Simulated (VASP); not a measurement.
# Sr2NiWO6 with r2SCAN: from relaxation to properties, part 6 of 7

Wanted: the relaxed cell of Sr2NiWO6 and its properties. The start is a cell from a database of measured crystal structures.

VASP 6.6.1, plane waves and PAW; the level of theory is named at each step.

Still holding for the runs below: The cell holds one magnetic atom, so no antiferromagnetic order fits into it. Experiment finds antiferromagnetic order in this phase (below 56 K, arxiv:2303.14370), so this ferromagnetic run describes another state. The valence top and the conduction bottom belong to opposite spins.

So far, gap on the k-mesh (eV): step 3 (relaxing cell and atoms (r2SCAN)) 2.18; step 6 (density of states (r2SCAN)) 2.21; step 7 (volume scan with r2SCAN) 2.13.

## (8) Volume scan with r2SCAN (run 2)

Level of this step: r2SCAN, spin-polarised from a ferromagnetic start; plane waves and PAW (Sr_sv, Ni, W, O) (VASP).

File INCAR:

```
SYSTEM = Sr2NiWO6
PREC = Accurate
ENCUT = 520
EDIFF = 1E-06
NELM = 100
ISMEAR = 0
SIGMA = 0.05
LREAL = .FALSE.
ALGO = Normal
METAGGA = R2SCAN
LASPH = .TRUE.
NBANDS = 53
ISPIN = 2
MAGMOM = -0.002 -0.002 1.685 0.064 0.046 0.046 0.046 0.046 0.045 0.045
LMAXMIX = 4
LORBIT = 11
LWAVE = .FALSE.
LCHARG = .FALSE.
KPAR = 8
ISIF = 2
```

File POSCAR:

```
Sr2NiWO6
1.0
   -2.7375311947      2.7375337295      3.9205748370
    2.7375311947     -2.7375337295      3.9205748370
    2.7375337295      2.7375311947     -3.9205748370
Sr Ni W O
2 1 1 6
Direct
    0.7500000000      0.2500000000      0.5000000000
    0.2500000000      0.7500000000      0.5000000000
    0.0000000000      0.0000000000      0.0000000000
    0.5000000000      0.5000000000      0.0000000000
    0.2241369928      0.2914338586      0.5155708514
    0.2914338586      0.7758630072      0.0672968658
    0.7758630072      0.7085661414      0.4844291486
    0.7085661414      0.2241369928      0.9327031342
    0.2580131857      0.2580131857      0.0000000000
    0.7419868143      0.7419868143      0.0000000000
```

File KPOINTS:

```
Automatic mesh
0
Gamma
6 6 6
0 0 0
```

The projector-augmented-wave data sets are Sr_sv, Ni, W and O (PBE family, release 64).

The run is started by

```console
$ mpirun -np 8 vasp_std
```

The program printed:

```text
[... set-up lines as in an earlier step ...]
 entering main loop
       N       E                     dE             d eps       ncg     rms          rms(c)
DAV:   1     0.569055524116E+03    0.56906E+03   -0.35460E+04  7632   0.143E+03
DAV:   2    -0.110623897094E+03   -0.67968E+03   -0.62925E+03  8248   0.397E+02
DAV:   3    -0.186255838885E+03   -0.75632E+02   -0.73288E+02  9598   0.138E+02
DAV:   4    -0.190177274399E+03   -0.39214E+01   -0.38802E+01 12304   0.262E+01
DAV:   5    -0.190301929179E+03   -0.12465E+00   -0.12432E+00 10904   0.385E+00    0.661E+01
DAV:   6    -0.156679546708E+03    0.33622E+02   -0.10535E+02 10922   0.670E+01    0.389E+01
DAV:   7    -0.154858547989E+03    0.18210E+01   -0.19998E+01  9991   0.772E+01    0.223E+01
DAV:   8    -0.155462604012E+03   -0.60406E+00   -0.49093E+00 11288   0.125E+01    0.140E+01
DAV:   9    -0.155483336463E+03   -0.20732E-01   -0.42836E-01 11310   0.532E+00    0.321E+00
DAV:  10    -0.155486763777E+03   -0.34273E-02   -0.11161E-01 10938   0.358E+00    0.106E+00
DAV:  11    -0.155489481334E+03   -0.27176E-02   -0.16816E-02 11303   0.128E+00    0.470E-01
DAV:  12    -0.155489785581E+03   -0.30425E-03   -0.24376E-03 10190   0.285E-01    0.266E-01
DAV:  13    -0.155489885092E+03   -0.99511E-04   -0.50837E-04 11108   0.220E-01    0.919E-02
DAV:  14    -0.155489928629E+03   -0.43536E-04   -0.10071E-04 10391   0.647E-02    0.359E-02
DAV:  15    -0.155489931533E+03   -0.29040E-05   -0.64701E-06  9676   0.244E-02    0.976E-03
DAV:  16    -0.155489929598E+03    0.19342E-05   -0.22010E-06  7089   0.165E-02    0.577E-03
DAV:  17    -0.155489930008E+03   -0.40930E-06   -0.76322E-07  4851   0.552E-03
   1 F= -.15548993E+03 E0= -.15548993E+03  d E =-.662852E-16  mag=     2.0000
```

Elapsed: 5 min, on 8 MPI ranks of Intel Xeon Platinum 8259CL at 2.50GHz (Skylake/Cascade Lake), shared host; peak memory 4.6 GiB; 39 min of CPU time.

Parts of OUTCAR (step 8):

```text
   ENCUT  =  520.0 eV  38.22 Ry    6.18 a.u.  10.24 10.24 10.24*2*pi/ulx,y,z

   NELECT =      72.0000    total number of electrons

 E-fermi :   4.5353

 spin component 1
 k-point     1 :       0.0000    0.0000    0.0000
  band No.  band energies     occupation
    ...
     33       2.5943      1.00000
     34       2.5943      1.00000
     35       3.0488      1.00000
     36       3.0904      1.00000
     37       3.0904      1.00000
     38       7.0764      0.00000
     39       7.0764      0.00000
     40       7.1966      0.00000
     41       9.2725      0.00000
     42       9.8990      0.00000
    ...

 k-point     2 :       0.1667    0.0000    0.0000
  band No.  band energies     occupation
    ...
     33       2.7303      1.00000
     34       2.9375      1.00000
     35       2.9891      1.00000
     36       3.3262      1.00000
     37       3.4084      1.00000
     38       7.0931      0.00000
     39       7.1227      0.00000
     40       7.2244      0.00000
     41       9.6132      0.00000
     42      10.2166      0.00000
    ...

  Total        6.3193290      6.3193290      6.4404633      0.0000251     -0.0000000     -0.0000000
  in kB       86.1495970     86.1495970     87.8009872      0.0003425     -0.0000000     -0.0000000
  external PRESSURE =      86.7000604 kB  Pullay stress =       0.0000000 kB

 POSITION                                       TOTAL-FORCE (eV/Angst)
 -----------------------------------------------------------------------------------
      0.00000      2.73753      1.96029        -0.000000      0.000000     -0.000000
      2.73753     -0.00000      1.96029        -0.000000      0.000000      0.000000
      0.00000      0.00000      0.00000        -0.000000      0.000000     -0.000000
      0.00000      0.00000      3.92057        -0.000000      0.000000      0.000000
      1.59562      1.22716      0.00000        -0.381066     -0.472043      0.000000
      1.51037     -1.14191      3.92057         0.472043     -0.381066     -0.000000
      1.14191      1.51037      3.92057         0.381066      0.472043     -0.000000
      1.22717      3.87945      0.00000        -0.472043      0.381066      0.000000
      0.00000      0.00000      2.02312        -0.000000      0.000000     -0.613478
      0.00000      0.00000      5.81803        -0.000000      0.000000      0.613478
 -----------------------------------------------------------------------------------
    total drift:                                0.000000      0.000000      0.000000

  FREE ENERGIE OF THE ION-ELECTRON SYSTEM (eV)
  ---------------------------------------------------
  free  energy   TOTEN  =      -155.4899300077 eV

  energy  without entropy=     -155.4899300077  energy(sigma->0) =     -155.48993001

 magnetization (x)
# of ion       s       p       d       tot
------------------------------------------
    1       -0.000  -0.000  -0.002  -0.002
    2       -0.000  -0.000  -0.002  -0.002
    3        0.005   0.003   1.667   1.676
    4        0.013   0.025   0.027   0.066
    5        0.007   0.041   0.000   0.047
    6        0.007   0.041   0.000   0.047
    7        0.007   0.041   0.000   0.047
    8        0.007   0.041   0.000   0.047
    9        0.007   0.040   0.000   0.046
   10        0.007   0.040   0.000   0.046
--------------------------------------------------
tot          0.058   0.270   1.692   2.019

[... 3 parts as in an earlier step ...]

[... 18 further parts left out ...]
```

This step gave:

| Quantity | Value |
| --- | --- |
| free energy (TOTEN) | -155.4899 eV |
| Fermi energy | 4.535 eV |
| pressure | 8.670 GPa |
| gap on the k-mesh | 2.151 eV |
| least direct gap on the k-mesh | 2.359 eV |

Force by atom:

```
atom  x (eV/Å)  y (eV/Å)  z (eV/Å)   size
 Sr1     0.000     0.000     0.000  0.000
 Sr2     0.000     0.000     0.000  0.000
 Ni3     0.000     0.000     0.000  0.000
  W4     0.000     0.000     0.000  0.000
  O5    -0.381    -0.472     0.000  0.607
  O6     0.472    -0.381     0.000  0.607
  O7     0.381     0.472     0.000  0.607
  O8    -0.472     0.381     0.000  0.607
  O9     0.000     0.000    -0.613  0.613
 O10     0.000     0.000     0.613  0.613
```

The pressure falls from 13.79 to 8.67 GPa.

The run ends at a pressure of 8.67 GPa, with forces up to 0.61 eV/Å.

## (9) Volume scan with r2SCAN (run 3)

INCAR is that of step 8.

Changes to POSCAR since step 8:

```diff
@@ -2,5 +2,5 @@
 1.0
-   -2.7375311947      2.7375337295      3.9205748370
-    2.7375311947     -2.7375337295      3.9205748370
-    2.7375337295      2.7375311947     -3.9205748370
+   -2.7564113168      2.7564138691      3.9476141386
+    2.7564113168     -2.7564138691      3.9476141386
+    2.7564138691      2.7564113168     -3.9476141386
 Sr Ni W O
```

KPOINTS is that of step 8.

The run is started by

```console
$ mpirun -np 8 vasp_std
```

The program printed:

```text
[... set-up lines as in an earlier step ...]
 entering main loop
       N       E                     dE             d eps       ncg     rms          rms(c)
DAV:   1     0.569367617128E+03    0.56937E+03   -0.35354E+04  7632   0.143E+03
DAV:   2    -0.109242232979E+03   -0.67861E+03   -0.62716E+03  8208   0.396E+02
DAV:   3    -0.186477847145E+03   -0.77236E+02   -0.74814E+02  9612   0.139E+02
DAV:   4    -0.190426306200E+03   -0.39485E+01   -0.39049E+01 12187   0.264E+01
[...]
DAV:  15    -0.155590100135E+03   -0.46057E-05   -0.75707E-06  9868   0.254E-02    0.102E-02
DAV:  16    -0.155590098258E+03    0.18771E-05   -0.26412E-06  7554   0.185E-02    0.595E-03
DAV:  17    -0.155590098520E+03   -0.26160E-06   -0.78090E-07  4821   0.563E-03
   1 F= -.15559010E+03 E0= -.15559010E+03  d E =-.711660E-24  mag=     2.0000
```

The job ended after 5.6 min (8 MPI ranks; peak memory 4.7 GiB; 41 min of CPU time).

From OUTCAR (step 9):

```text
  Total        3.0424427      3.0424427      3.0725380      0.0000130      0.0000000      0.0000000
  in kB       40.6302831     40.6302831     41.0321908      0.0001737      0.0000000      0.0000000
  external PRESSURE =      40.7642523 kB  Pullay stress =       0.0000000 kB

 POSITION                                       TOTAL-FORCE (eV/Angst)
 -----------------------------------------------------------------------------------
      0.00000      2.75641      1.97381        -0.000000     -0.000000      0.000000
      2.75641     -0.00000      1.97381        -0.000000     -0.000000     -0.000000
      0.00000      0.00000      0.00000        -0.000000     -0.000000     -0.000000
      0.00000      0.00000      3.94761        -0.000000     -0.000000     -0.000000
      1.60662      1.23563      0.00000        -0.180733     -0.225321      0.000000
      1.52078     -1.14979      3.94761         0.225321     -0.180733     -0.000000
      1.14979      1.52078      3.94761         0.180733      0.225321     -0.000000
      1.23563      3.90620      0.00000        -0.225321      0.180733      0.000000
      0.00000      0.00000      2.03707        -0.000000     -0.000000     -0.293639
      0.00000      0.00000      5.85816        -0.000000     -0.000000      0.293639
 -----------------------------------------------------------------------------------
    total drift:                                0.000000      0.000000      0.000000

  FREE ENERGIE OF THE ION-ELECTRON SYSTEM (eV)
  ---------------------------------------------------
  free  energy   TOTEN  =      -155.5900985196 eV

  energy  without entropy=     -155.5900985196  energy(sigma->0) =     -155.59009852

 magnetization (x)
# of ion       s       p       d       tot
------------------------------------------
    1       -0.000  -0.000  -0.001  -0.002
    2       -0.000  -0.000  -0.001  -0.002
    3        0.005   0.003   1.672   1.681
    4        0.012   0.025   0.028   0.065
    5        0.007   0.040   0.000   0.046
    6        0.007   0.040   0.000   0.046
    7        0.007   0.040   0.000   0.046
    8        0.007   0.040   0.000   0.046
    9        0.007   0.039   0.000   0.046
   10        0.007   0.039   0.000   0.046
--------------------------------------------------
tot          0.057   0.265   1.697   2.018

[... 1 part as in an earlier step ...]

[... 2 further parts left out ...]
[key lines of the parts left out:]
E-fermi :   4.3418
```

The pressure falls from 8.67 to 4.08 GPa.

The run ends at a pressure of 4.08 GPa, with forces up to 0.29 eV/Å.

## (10) Volume scan with r2SCAN (run 4)

INCAR is that of step 9.

Changes to POSCAR since step 9:

```diff
@@ -2,5 +2,5 @@
 1.0
-   -2.7564113168      2.7564138691      3.9476141386
-    2.7564113168     -2.7564138691      3.9476141386
-    2.7564138691      2.7564113168     -3.9476141386
+   -2.7750362826      2.7750388521      3.9742880162
+    2.7750362826     -2.7750388521      3.9742880162
+    2.7750388521      2.7750362826     -3.9742880162
 Sr Ni W O
```

KPOINTS is that of step 9.

The run is started by

```console
$ mpirun -np 8 vasp_std
```

The program printed:

```text
[... set-up lines as in an earlier step ...]
 entering main loop
       N       E                     dE             d eps       ncg     rms          rms(c)
DAV:   1     0.564045955944E+03    0.56405E+03   -0.35355E+04  7632   0.142E+03
DAV:   2    -0.109857829637E+03   -0.67390E+03   -0.62306E+03  8236   0.393E+02
DAV:   3    -0.186683806981E+03   -0.76826E+02   -0.74476E+02  9600   0.138E+02
DAV:   4    -0.190606922422E+03   -0.39231E+01   -0.38774E+01 12139   0.263E+01
[...]
DAV:  15    -0.155623606220E+03   -0.70007E-05   -0.97336E-06 10587   0.245E-02    0.108E-02
DAV:  16    -0.155623604410E+03    0.18095E-05   -0.25595E-06  7497   0.189E-02    0.575E-03
DAV:  17    -0.155623604474E+03   -0.63596E-07   -0.96492E-07  4847   0.569E-03
   1 F= -.15562360E+03 E0= -.15562360E+03  d E =-.118381E-13  mag=     2.0000
```

Elapsed: 6.2 min, on 8 MPI ranks; peak memory 4.7 GiB; 44 min of CPU time.

From OUTCAR (step 10):

```text
  Total       -0.0117137     -0.0117137     -0.0682709     -0.0000036     -0.0000000      0.0000000
  in kB       -0.1533025     -0.1533025     -0.8934884     -0.0000470     -0.0000000      0.0000000
  external PRESSURE =      -0.4000312 kB  Pullay stress =       0.0000000 kB

 POSITION                                       TOTAL-FORCE (eV/Angst)
 -----------------------------------------------------------------------------------
      0.00000      2.77504      1.98714        -0.000000      0.000000     -0.000000
      2.77504     -0.00000      1.98714        -0.000000      0.000000     -0.000000
      0.00000      0.00000      0.00000        -0.000000      0.000000      0.000000
      0.00000      0.00000      3.97429        -0.000000      0.000000     -0.000000
      1.61748      1.24398      0.00000         0.004027      0.001990      0.000000
      1.53106     -1.15756      3.97429        -0.001990      0.004027      0.000000
      1.15756      1.53106      3.97429        -0.004027     -0.001990     -0.000000
      1.24398      3.93259      0.00000         0.001990     -0.004027     -0.000000
      0.00000      0.00000      2.05084        -0.000000      0.000000      0.001263
      0.00000      0.00000      5.89774        -0.000000      0.000000     -0.001263
 -----------------------------------------------------------------------------------
    total drift:                                0.000000      0.000000      0.000000

  FREE ENERGIE OF THE ION-ELECTRON SYSTEM (eV)
  ---------------------------------------------------
  free  energy   TOTEN  =      -155.6236044738 eV

  energy  without entropy=     -155.6236044738  energy(sigma->0) =     -155.62360447

[... 3 parts as in an earlier step ...]

[... 1 further part left out ...]
[key lines of the parts left out:]
E-fermi :   3.9869
```

The pressure falls from 4.08 to -0.04 GPa.

The run ends at a pressure of -0.04 GPa, with forces up to 0.0045 eV/Å.

## (11) Volume scan with r2SCAN (run 5)

INCAR is that of step 10.

Changes to POSCAR since step 10:

```diff
@@ -2,5 +2,5 @@
 1.0
-   -2.7750362826      2.7750388521      3.9742880162
-    2.7750362826     -2.7750388521      3.9742880162
-    2.7750388521      2.7750362826     -3.9742880162
+   -2.7934145419      2.7934171284      4.0006085714
+    2.7934145419     -2.7934171284      4.0006085714
+    2.7934171284      2.7934145419     -4.0006085714
 Sr Ni W O
```

KPOINTS is that of step 10.

The run is started by

```console
$ mpirun -np 8 vasp_std
```

The program printed:

```text
[... set-up lines as in an earlier step ...]
 entering main loop
       N       E                     dE             d eps       ncg     rms          rms(c)
DAV:   1     0.560990101588E+03    0.56099E+03   -0.35319E+04  7632   0.142E+03
DAV:   3    -0.186667600528E+03   -0.76667E+02   -0.74327E+02  9656   0.138E+02
DAV:   4    -0.190748195086E+03   -0.40806E+01   -0.40337E+01 12139   0.263E+01
DAV:   5    -0.190888592533E+03   -0.14040E+00   -0.13993E+00 11219   0.406E+00    0.586E+01
[...]
DAV:  15    -0.155597509032E+03   -0.87147E-05   -0.12749E-05 10969   0.270E-02    0.118E-02
DAV:  16    -0.155597507647E+03    0.13847E-05   -0.28098E-06  7899   0.201E-02    0.591E-03
DAV:  17    -0.155597507285E+03    0.36219E-06   -0.98735E-07  4840   0.575E-03
   1 F= -.15559751E+03 E0= -.15559751E+03  d E =-.128102E-20  mag=     2.0000
```

Run time: 6.1 min. Hardware: 8 MPI ranks; peak memory 4.8 GiB; 44 min of CPU time.

OUTCAR, selected parts (step 11):

```text
  Total       -2.8575024     -2.8575024     -2.9949571     -0.0000194      0.0000000      0.0000000
  in kB      -36.6640094    -36.6640094    -38.4276609     -0.0002492      0.0000000      0.0000000
  external PRESSURE =     -37.2518933 kB  Pullay stress =       0.0000000 kB

 POSITION                                       TOTAL-FORCE (eV/Angst)
 -----------------------------------------------------------------------------------
      0.00000      2.79342      2.00030        -0.000000     -0.000000      0.000000
      2.79342     -0.00000      2.00030        -0.000000     -0.000000      0.000000
      0.00000      0.00000      0.00000        -0.000000     -0.000000      0.000000
      0.00000      0.00000      4.00061        -0.000000     -0.000000      0.000000
      1.62819      1.25221      0.00000         0.174587      0.211526     -0.000000
      1.54120     -1.16522      4.00061        -0.211526      0.174587      0.000000
      1.16522      1.54120      4.00061        -0.174587     -0.211526      0.000000
      1.25222      3.95864      0.00000         0.211526     -0.174587      0.000000
      0.00000      0.00000      2.06442        -0.000000     -0.000000      0.273305
      0.00000      0.00000      5.93680        -0.000000     -0.000000     -0.273305
 -----------------------------------------------------------------------------------
    total drift:                                0.000000      0.000000      0.000000

  FREE ENERGIE OF THE ION-ELECTRON SYSTEM (eV)
  ---------------------------------------------------
  free  energy   TOTEN  =      -155.5975072850 eV

  energy  without entropy=     -155.5975072850  energy(sigma->0) =     -155.59750729

 magnetization (x)
# of ion       s       p       d       tot
------------------------------------------
    1       -0.000  -0.000  -0.001  -0.002
    2       -0.000  -0.000  -0.001  -0.002
    3        0.005   0.003   1.681   1.689
    4        0.012   0.023   0.028   0.063
    5        0.006   0.039   0.000   0.045
    6        0.006   0.039   0.000   0.045
    7        0.006   0.039   0.000   0.045
    8        0.006   0.039   0.000   0.045
    9        0.006   0.038   0.000   0.044
   10        0.006   0.038   0.000   0.044
--------------------------------------------------
tot          0.055   0.256   1.706   2.016

[... 1 part as in an earlier step ...]

[... 2 further parts left out ...]
[key lines of the parts left out:]
E-fermi :   3.8143
```

The pressure falls from -0.04 to -3.73 GPa.

The run ends at a pressure of -3.73 GPa, with forces up to 0.27 eV/Å.

(Part 6 of 7 ends here.)

[Lines on the potential files, build, host, timing and source positions are cut from VASP's logs without a mark.]

[Logs are printed without paths, hosts, clocks, repeated set-up lines and the standing remarks that a program may print on its own settings, such as how far it seeks lower states.]

[Hosts, paths, dates, database ids (printed as entryN), source tags and the programs' standing remarks are cut or masked in the printed files.]

[A measured line is paired with the nearest computed mode of its activity, which favours agreement.]

[In band tables of VASP the shares of atoms and orbitals are scaled to a sum of 1 inside the atoms' spheres.]
